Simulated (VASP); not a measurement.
# LuCd (Pm-3m) in VASP: further runs

LuCd is run at these levels: PBEsol; tasks: single point.

Program: VASP 6.6.1. These are calculated values, not measurements. Logs are shortened: lines on timing, memory, paths and dates and some standing lists are left out, and cuts for length are marked.

## Step 1: The cell of the first run

Symmetry: Pm-3m, No. 221, cubic system. The conventional cell has a = 3.567 Å, b = 3.567 Å, c = 3.567 Å, α = 90.00°, β = 90.00°, γ = 90.00°. Within 4.1 Å of Lu (site symmetry m-3m) lie 8 Cd at 3.09 Å and 6 Lu at 3.57 Å. Within 4.1 Å of Cd (site symmetry m-3m) lie 8 Lu at 3.09 Å and 6 Cd at 3.57 Å.

## Step 2: Single point, PBEsol

Input file INCAR:

```
SYSTEM = LuCd
  ALGO = Normal
  EDIFF = 1E-7
  ENCUT = 520
  GGA = PS
  ISIF = 2
  ISMEAR = 1
  LASPH = .True.
  LCHARG = .False.
  LREAL = .False.
  LWAVE = .False.
  NBANDS = 26
  NELM = 80
  PREC = Accurate
  SIGMA = 0.3
```

Input file KPOINTS:

```
k-points
0
Gamma
  8 8 8
  0 0 0
```

Input file POSCAR:

```
LuCd
1.0
    3.5666632260      0.0000000000      0.0000000000
    0.0000000000      3.5666632260      0.0000000000
    0.0000000000      0.0000000000      3.5666632260
Lu Cd
1 1
Direct
    0.5000000000      0.5000000000      0.5000000000
    0.0000000000      0.0000000000      0.0000000000
```

Potentials or basis: VASP PAW PBE potentials, release 64 (Lu, Cd).

Command:

```sh
$ cat potpaw_PBE.64/Lu/POTCAR potpaw_PBE.64/Cd/POTCAR > POTCAR
$ mpirun -np 1 vasp_std > vasp.out
```

OUTCAR:

```text
SYSTEM = LuCd
   EDIFF = 1E-7
   ENCUT = 520
   GGA = PS
   ISIF = 2
   ISMEAR = 1
   LASPH = .True.
   LREAL = .False.
   NELM = 80
   PREC = Accurate

 ion  position               nearest neighbor table
   1  0.500  0.500  0.500-   2 3.09   2 3.09   2 3.09   2 3.09   2 3.09   2 3.09   2 3.09   2 3.09

   2  0.000  0.000  0.000-   1 3.09   1 3.09   1 3.09   1 3.09   1 3.09   1 3.09   1 3.09   1 3.09

  LATTYP: Found a simple cubic cell.
 ALAT       =     3.5666632260

  Lattice vectors:

 A1 = (   3.5666632260,   0.0000000000,   0.0000000000)
 A2 = (   0.0000000000,   3.5666632260,   0.0000000000)
 A3 = (   0.0000000000,   0.0000000000,   3.5666632260)

Analysis of symmetry for initial positions (statically):
=====================================================================
 Subroutine PRICEL returns:
 Original cell was already a primitive cell.

 Routine SETGRP: Setting up the symmetry group for a
 simple cubic supercell.

 Subroutine GETGRP returns: Found 48 space group operations
 (whereof 48 operations were pure point group operations)
 out of a pool of 48 trial point group operations.

The static configuration has the point symmetry O_h .

Analysis of symmetry for dynamics (positions and initial velocities):
=====================================================================
 Subroutine PRICEL returns:
 Original cell was already a primitive cell.

 Routine SETGRP: Setting up the symmetry group for a
 simple cubic supercell.

 Subroutine GETGRP returns: Found 48 space group operations
 (whereof 48 operations were pure point group operations)
 out of a pool of 48 trial point group operations.

The dynamic configuration has the point symmetry O_h .

 Subroutine INISYM returns: Found 48 space group operations
 (whereof 48 operations are pure point group operations),
 and found     1 'primitive' translations

----------------------------------------------------------------------------------------

                                     Primitive cell

  volume of cell :      45.3718

  direct lattice vectors                    reciprocal lattice vectors
     3.566663226  0.000000000  0.000000000     0.280374102  0.000000000  0.000000000
     0.000000000  3.566663226  0.000000000     0.000000000  0.280374102  0.000000000
     0.000000000  0.000000000  3.566663226     0.000000000  0.000000000  0.280374102

  length of vectors
     3.566663226  3.566663226  3.566663226     0.280374102  0.280374102  0.280374102

  position of ions in fractional coordinates (direct lattice)
     0.500000000  0.500000000  0.500000000
     0.000000000  0.000000000  0.000000000

  ion indices of the primitive-cell ions
   primitive index   ion index
                 1           1
                 2           2

----------------------------------------------------------------------------------------

 KPOINTS: k-points

Automatic generation of k-mesh.
 Grid dimensions read from file:
 generate k-points for:    8    8    8

 Generating k-lattice:

  Cartesian coordinates                     Fractional coordinates (reciprocal lattice)
     0.035046763  0.000000000  0.000000000     0.125000000  0.000000000  0.000000000
     0.000000000  0.035046763  0.000000000     0.000000000  0.125000000  0.000000000
     0.000000000  0.000000000  0.035046763     0.000000000  0.000000000  0.125000000

  Length of vectors
     0.035046763  0.035046763  0.035046763

  Shift w.r.t. Gamma in fractional coordinates (k-lattice)
     0.000000000  0.000000000  0.000000000

 Subroutine IBZKPT returns following result:
 ===========================================

 Found     35 irreducible k-points:

 Following reciprocal coordinates:
            Coordinates               Weight
  0.000000  0.000000  0.000000      1.000000
  0.125000  0.000000  0.000000      6.000000
  0.250000  0.000000  0.000000      6.000000
  0.375000  0.000000  0.000000      6.000000
  0.500000  0.000000  0.000000      3.000000
  0.125000  0.125000  0.000000     12.000000
[... 16 lines left out ...]
  0.375000  0.375000  0.125000     24.000000
  0.500000  0.375000  0.125000     24.000000
 [... further k-points ...]
   k-points           NKPTS =     35   k-points in BZ     NKDIM =     35   number of bands    NBANDS=     26
   number of dos      NEDOS =    301   number of ions     NIONS =      2
   total plane-waves  NPLWV =  21952
   dimension x,y,z NGX =    28 NGY =   28 NGZ =   28
   dimension x,y,z NGXF=    56 NGYF=   56 NGZF=   56
   ions per type =               1   1
   NGX,Y,Z   is equivalent  to a cutoff of  13.05, 13.05, 13.05 a.u.
   NGXF,Y,Z  is equivalent  to a cutoff of  26.10, 26.10, 26.10 a.u.
 SYSTEM =  LuCd
   PREC   = accura    normal or accurate (medium, high low for compatibility)
   ISTART =      0    job   : 0-new  1-cont  2-samecut
   ICHARG =      2    charge: 1-file 2-atom 10-const
   ISPIN  =      1    spin polarized calculation?
   LNONCOLLINEAR =      F non collinear calculations
   LSORBIT =      F    spin-orbit coupling
   LASPH  =      T    aspherical Exc in radial PAW
   ENCUT  =  520.0 eV  38.22 Ry    6.18 a.u.   6.63  6.63  6.63*2*pi/ulx,y,z
   NELM   =     80;   NELMIN=  2; NELMDL= -5     # of ELM steps
   EDIFF  = 0.1E-06   stopping-criterion for ELM
   LREAL  =      F    real-space projection
   EDIFFG = 0.1E-05   stopping-criterion for IOM
   NSW    =      0    number of steps for IOM
   IBRION =     -1    ionic relax: 0-MD 1-quasi-New 2-CG
   NFREE  =      0    steps in history (QN), initial steepest desc. (CG)
   ISIF   =      2    stress and relaxation
   ISYM   =      2    0-nonsym 1-usesym 2-fastsym
   POTIM  = 0.5000    time-step for ionic-motion
   TEBEG  =    0.0;   TEEND  =   0.0 temperature during run
   PSTRESS=    0.0 pullay stress
   NELECT =      37.0000    total number of electrons
   NUPDOWN=      -1.0000    fix difference up-down
   EMIN   =  10.00;   EMAX   =-10.00  energy-range for DOS
   EFERMI =   0.00;   METHOD = LEGACY
   ISMEAR =     1;   SIGMA  =   0.30  broadening in eV -4-tet -1-fermi 0-gaus
   EFERMI_NEDOS =   21; number of points for ismear=-14 and -15
   IALGO  =     38    algorithm
   IMIX   =      4    mixing-type and parameters
     AMIX     =   0.40;   BMIX     =  1.00
     AMIX_MAG =   1.60;   BMIX_MAG =  1.00
  volume/ion in A,a.u.               =      22.69       153.09
  Fermi-wavevector in a.u.,A,eV,Ry     =   1.529490  2.890317 31.828647  2.339340
  Thomas-Fermi vector in A             =   2.637104
   LORBIT       =      0    0 simple, 1 ext, 2 COOP (PROOUT), +10 PAW based schemes
   GGA     = PS    functional components
   LHFCALC =     F    Hartree Fock is set to
   AEXX    =    0.0000 exact exchange contribution
   IVDW    =     0    specifies the selected vdW correction
   LEPSILON=     F    determine dielectric tensor
   LRPA    =     F    only Hartree local field effects (RPA)
 non-spin polarized calculation
 Methfessel and Paxton  Order N= 1 SIGMA  =   0.30
  energy-cutoff  :      520.00
  volume of cell :       45.37
 maximum number of plane-waves:      1236
 NGX is ok and might be reduce to    28
   NGX = 13   NGY = 13   NGZ = 13

 number of electron      36.9999997 magnetization

 Free energy of the ion-electron system (eV)
  ---------------------------------------------------
  ext. energy  EPLUGINS =         0.00000000
  ---------------------------------------------------
  free energy    TOTEN  =        -6.74800469 eV

  energy without entropy =       -6.74528968  energy(sigma->0) =       -6.74709968

 E-fermi :   3.0267     XC(G=0): -11.5487

 val. band max:        2.9353001773   @ k =   0.5000   0.5000   0.0000
 cond. band min:       3.0427508840   @ k =   0.3750   0.2500   0.1250
 fundamental gap:      0.1074507067
 Fermi energy:         3.0267228944

 k-point     1 :       0.0000    0.0000    0.0000
  band No.  band energies     occupation
      1     -53.5276      2.00000
      2     -24.1140      2.00000
      3     -24.1140      2.00000
      4     -24.1140      2.00000
      5      -5.9848      2.00000
      6      -5.9848      2.00000
[... 18 lines left out ...]
     25       7.8770     -0.00000
     26      12.0618      0.00000

 k-point     2 :       0.1250    0.0000    0.0000
  band No.  band energies     occupation
      1     -53.5266      2.00000
      2     -24.1454      2.00000
      3     -24.1118      2.00000
      4     -24.1118      2.00000
      5      -5.9712      2.00000
      6      -5.9274      2.00000
[... 18 lines left out ...]
     25       9.2672      0.00000
     26      12.9700      0.00000

 k-point     3 :       0.2500    0.0000    0.0000
  band No.  band energies     occupation
      1     -53.5243      2.00000
      2     -24.2200      2.00000
      3     -24.1064      2.00000
      4     -24.1064      2.00000
      5      -5.9382      2.00000
      6      -5.7927      2.00000
[... 18 lines left out ...]
     25      10.8950      0.00000
     26      13.2114      0.00000

 k-point     4 :       0.3750    0.0000    0.0000
  band No.  band energies     occupation
      1     -53.5220      2.00000
      2     -24.2934      2.00000
      3     -24.1009      2.00000
      4     -24.1009      2.00000
      5      -5.9048      2.00000
      6      -5.6614      2.00000
[... 18 lines left out ...]
     25      12.6171      0.00000
     26      12.6171      0.00000
[... 496 lines left out ...]
      1     -53.5169      2.00000
      2     -24.3043      2.00000
      3     -24.1937      2.00000
      4     -24.1175      2.00000
      5      -5.8867      2.00000
      6      -5.7559      2.00000
[... 18 lines left out ...]
     25      10.5830      0.00000
     26      12.5959      0.00000

 k-point    23 :       0.3750    0.3750    0.1250
  band No.  band energies     occupation
      1     -53.5156      2.00000
      2     -24.2675      2.00000
      3     -24.2640      2.00000
      4     -24.1133      2.00000
      5      -5.9468      2.00000
      6      -5.7427      2.00000
[... 18 lines left out ...]
     25      10.1620      0.00000
     26      12.7571      0.00000

 k-point    24 :       0.5000    0.3750    0.1250
  band No.  band energies     occupation
      1     -53.5147      2.00000
      2     -24.2940      2.00000
      3     -24.2618      2.00000
      4     -24.1104      2.00000
      5      -5.9836      2.00000
      6      -5.7570      2.00000
[... 18 lines left out ...]
     25       9.6253      0.00000
     26      12.8052      0.00000

 [... further k-points ...]
[... 5 lines left out ...]
  --------------------------------------------------------------------------------------
  -------------------------------------------------------------------------------------
  Total        0.8158129      0.8158129      0.8158129      0.0000000      0.0000000     -0.0000000
  in kB       28.8081165     28.8081165     28.8081165      0.0000000      0.0000000     -0.0000000
  external PRESSURE =      28.8081165 kB  Pullay stress =       0.0000000 kB

 VOLUME and BASIS-vectors are now :
 -----------------------------------------------------------------------------
  energy-cutoff  :      520.00
  volume of cell :       45.37
      direct lattice vectors                 reciprocal lattice vectors
     3.566663226  0.000000000  0.000000000     0.280374102  0.000000000  0.000000000
     0.000000000  3.566663226  0.000000000     0.000000000  0.280374102  0.000000000
     0.000000000  0.000000000  3.566663226     0.000000000  0.000000000  0.280374102

 POSITION                                       TOTAL-FORCE (eV/Angst)
 -----------------------------------------------------------------------------------
      1.78333      1.78333      1.78333         0.000000      0.000000      0.000000
      0.00000      0.00000      0.00000         0.000000      0.000000      0.000000
 -----------------------------------------------------------------------------------
    total drift:                                0.000000      0.000000      0.000000

  FREE ENERGIE OF THE ION-ELECTRON SYSTEM (eV)
  ---------------------------------------------------
  free  energy   TOTEN  =        -6.7480046857 eV

  energy  without entropy=       -6.7452896789  energy(sigma->0) =       -6.74709968
```

Wall time 49 s (1 thread of Intel Xeon Platinum 8488C (Sapphire Rapids), shared host); peak memory 0.19 GiB.

Results:

| Property | Result |
| --- | --- |
| Free energy | -6.7480 eV |
| Pressure | 2.9 GPa |
| Band gap on the k mesh | zero (an odd number of electrons rules out a gap without spin polarisation) |

Caveat: so wide a smearing shifts energies and pressures; the PAW data sets were made with another functional, which shifts forces and pressure a little; spin-orbit coupling is left out, which moves the levels of the heavy elements.

## Step 3: Single point, PBEsol

This run uses another cell than the first one, of 23.17 Å³/atom.

Input file INCAR:

```
ALGO     = Normal         # electronic algorithm
EDIFF    = 1E-7           # SCF threshold, eV
ENCUT    = 520            # plane-wave cutoff, eV
GGA      = PS             # functional
ISIF     = 2              # what is computed and relaxed
ISMEAR   = 1              # smearing method
LASPH    = True           # aspherical terms in the spheres
LCHARG   = False          # write CHGCAR
LREAL    = False          # projectors in reciprocal space
LWAVE    = False          # write WAVECAR
NBANDS   = 26             # bands
NELM     = 100            # most SCF steps
PREC     = Accurate       # precision mode
SIGMA    = 0.3            # smearing width, eV
```

Input file KPOINTS:

```
k-points
0
Gamma
  8 8 8
```

Input file POSCAR:

```
LuCd
1.0
    3.5917814002      0.0000000000      0.0000000000
    0.0000000000      3.5917814002      0.0000000000
    0.0000000000      0.0000000000      3.5917814002
Lu Cd
1 1
Direct
    0.5000000000      0.5000000000      0.5000000000
    0.0000000000      0.0000000000      0.0000000000
```

Potentials or basis: VASP PAW PBE potentials, release 64 (Lu, Cd).

Command:

```sh
$ cat potpaw_PBE.64/Lu/POTCAR potpaw_PBE.64/Cd/POTCAR > POTCAR
$ mpirun -np 1 vasp_std > vasp.out
```

It took 43 s on 1 thread of Intel Xeon Platinum 8488C (Sapphire Rapids), shared host; peak memory 0.19 GiB.

Results (log left out):

```
Free energy            : -6.7606 eV
Pressure               : 1.2 GPa
Band gap on the k mesh : zero (an odd number of electrons rules out a gap without spin polarisation)
```

Levels at points of the mesh, in eV from the Fermi level:
| k point | band 17 | band 18 | band 19 | band 20 | band 21 | band 22 |
| --- | --- | --- | --- | --- | --- | --- |
| (0.00, 0.00, 0.00) | -5.28 | 0.23 | 0.23 | 4.51 | 4.51 | 4.51 |
| (0.50, 0.00, 0.00) | -4.35 | -4.21 | 0.34 | 1.47 | 1.47 | 4.43 |
| (0.50, 0.50, 0.00) | -3.68 | -0.69 | -0.69 | -0.12 | 3.16 | 3.16 |
| (0.50, 0.50, 0.50) | -1.90 | -1.90 | -1.90 | 0.56 | 4.76 | 4.76 |

Caveat: so wide a smearing shifts energies and pressures; the PAW data sets were made with another functional, which shifts forces and pressure a little; spin-orbit coupling is left out, which moves the levels of the heavy elements.

## Step 4: Single point, PBEsol

This run uses another cell than the first one, of 23.65 Å³/atom.

Input file INCAR:

```
SYSTEM = LuCd
ALGO = Normal
EDIFF = 1E-6
ENCUT = 520
GGA = PS
ISIF = 2
ISMEAR = 1
LASPH = .TRUE.
LCHARG = .FALSE.
LREAL = .FALSE.
LWAVE = .FALSE.
NBANDS = 26
NELM = 80
PREC = Accurate
SIGMA = 0.3
```

Input file KPOINTS:

```
k-points
0
G
  8 8 8
  0 0 0
```

Input file POSCAR:

```
LuCd
1.0
    3.6165530892      0.0000000000      0.0000000000
    0.0000000000      3.6165530892      0.0000000000
    0.0000000000      0.0000000000      3.6165530892
Lu Cd
1 1
Direct
    0.5000000000      0.5000000000      0.5000000000
    0.0000000000      0.0000000000      0.0000000000
```

Command:

```sh
$ cat potpaw_PBE.64/Lu/POTCAR potpaw_PBE.64/Cd/POTCAR > POTCAR
$ mpirun -np 1 vasp_std > vasp.out
```

Run time: 36 s. Hardware: 1 thread of Intel Xeon Platinum 8488C (Sapphire Rapids), shared host; peak memory 0.19 GiB.

The run converged. Its results:

| Property | Result |
| --- | --- |
| Free energy | -6.7636 eV |
| Pressure | -0.2 GPa |
| Band gap on the k mesh | zero (an odd number of electrons rules out a gap without spin polarisation) |

Levels at points of the mesh, in eV from the Fermi level:
| k point | band 15 | band 16 | band 17 | band 18 | band 19 | band 20 | band 21 | band 22 | band 23 | band 24 |
| --- | --- | --- | --- | --- | --- | --- | --- | --- | --- | --- |
| (0.00, 0.00, 0.00) | -5.34 | -5.34 | -5.32 | 0.23 | 0.23 | 4.42 | 4.42 | 4.42 | 4.66 | 4.66 |
| (0.50, 0.00, 0.00) | -5.31 | -5.31 | -4.30 | -4.20 | 0.36 | 1.46 | 1.46 | 4.35 | 5.41 | 8.72 |
| (0.50, 0.50, 0.00) | -5.31 | -5.31 | -3.65 | -0.70 | -0.70 | -0.15 | 3.10 | 3.10 | 5.68 | 6.02 |
| (0.50, 0.50, 0.50) | -5.32 | -5.32 | -1.84 | -1.84 | -1.84 | 0.48 | 4.63 | 4.63 | 4.63 | 5.83 |

Caveat: so wide a smearing shifts energies and pressures; the PAW data sets were made with another functional, which shifts forces and pressure a little; spin-orbit coupling is left out, which moves the levels of the heavy elements.

## Step 5: Summary

| cell | gap on the mesh (eV) | pressure (GPa) |
| --- | --- | --- |
| a = 3.567 Å, 2 atoms | none | 2.9 |
| a = 3.592 Å, 2 atoms | none | 1.2 |
| a = 3.617 Å, 2 atoms | none | -0.2 |

Alike in all rows: task single point; level PBEsol; potentials or basis VASP PAW PBE potentials, release 64 (Lu, Cd); no spin polarisation; k mesh 8 × 8 × 8; cutoff (eV) 520; smearing methfessel-paxton 0.3 eV.

Caveats: so wide a smearing shifts energies and pressures; the PAW data sets were made with another functional, which shifts forces and pressure a little; spin-orbit coupling is left out, which moves the levels of the heavy elements.

Absolute energies hang on the potentials; compare differences alone.
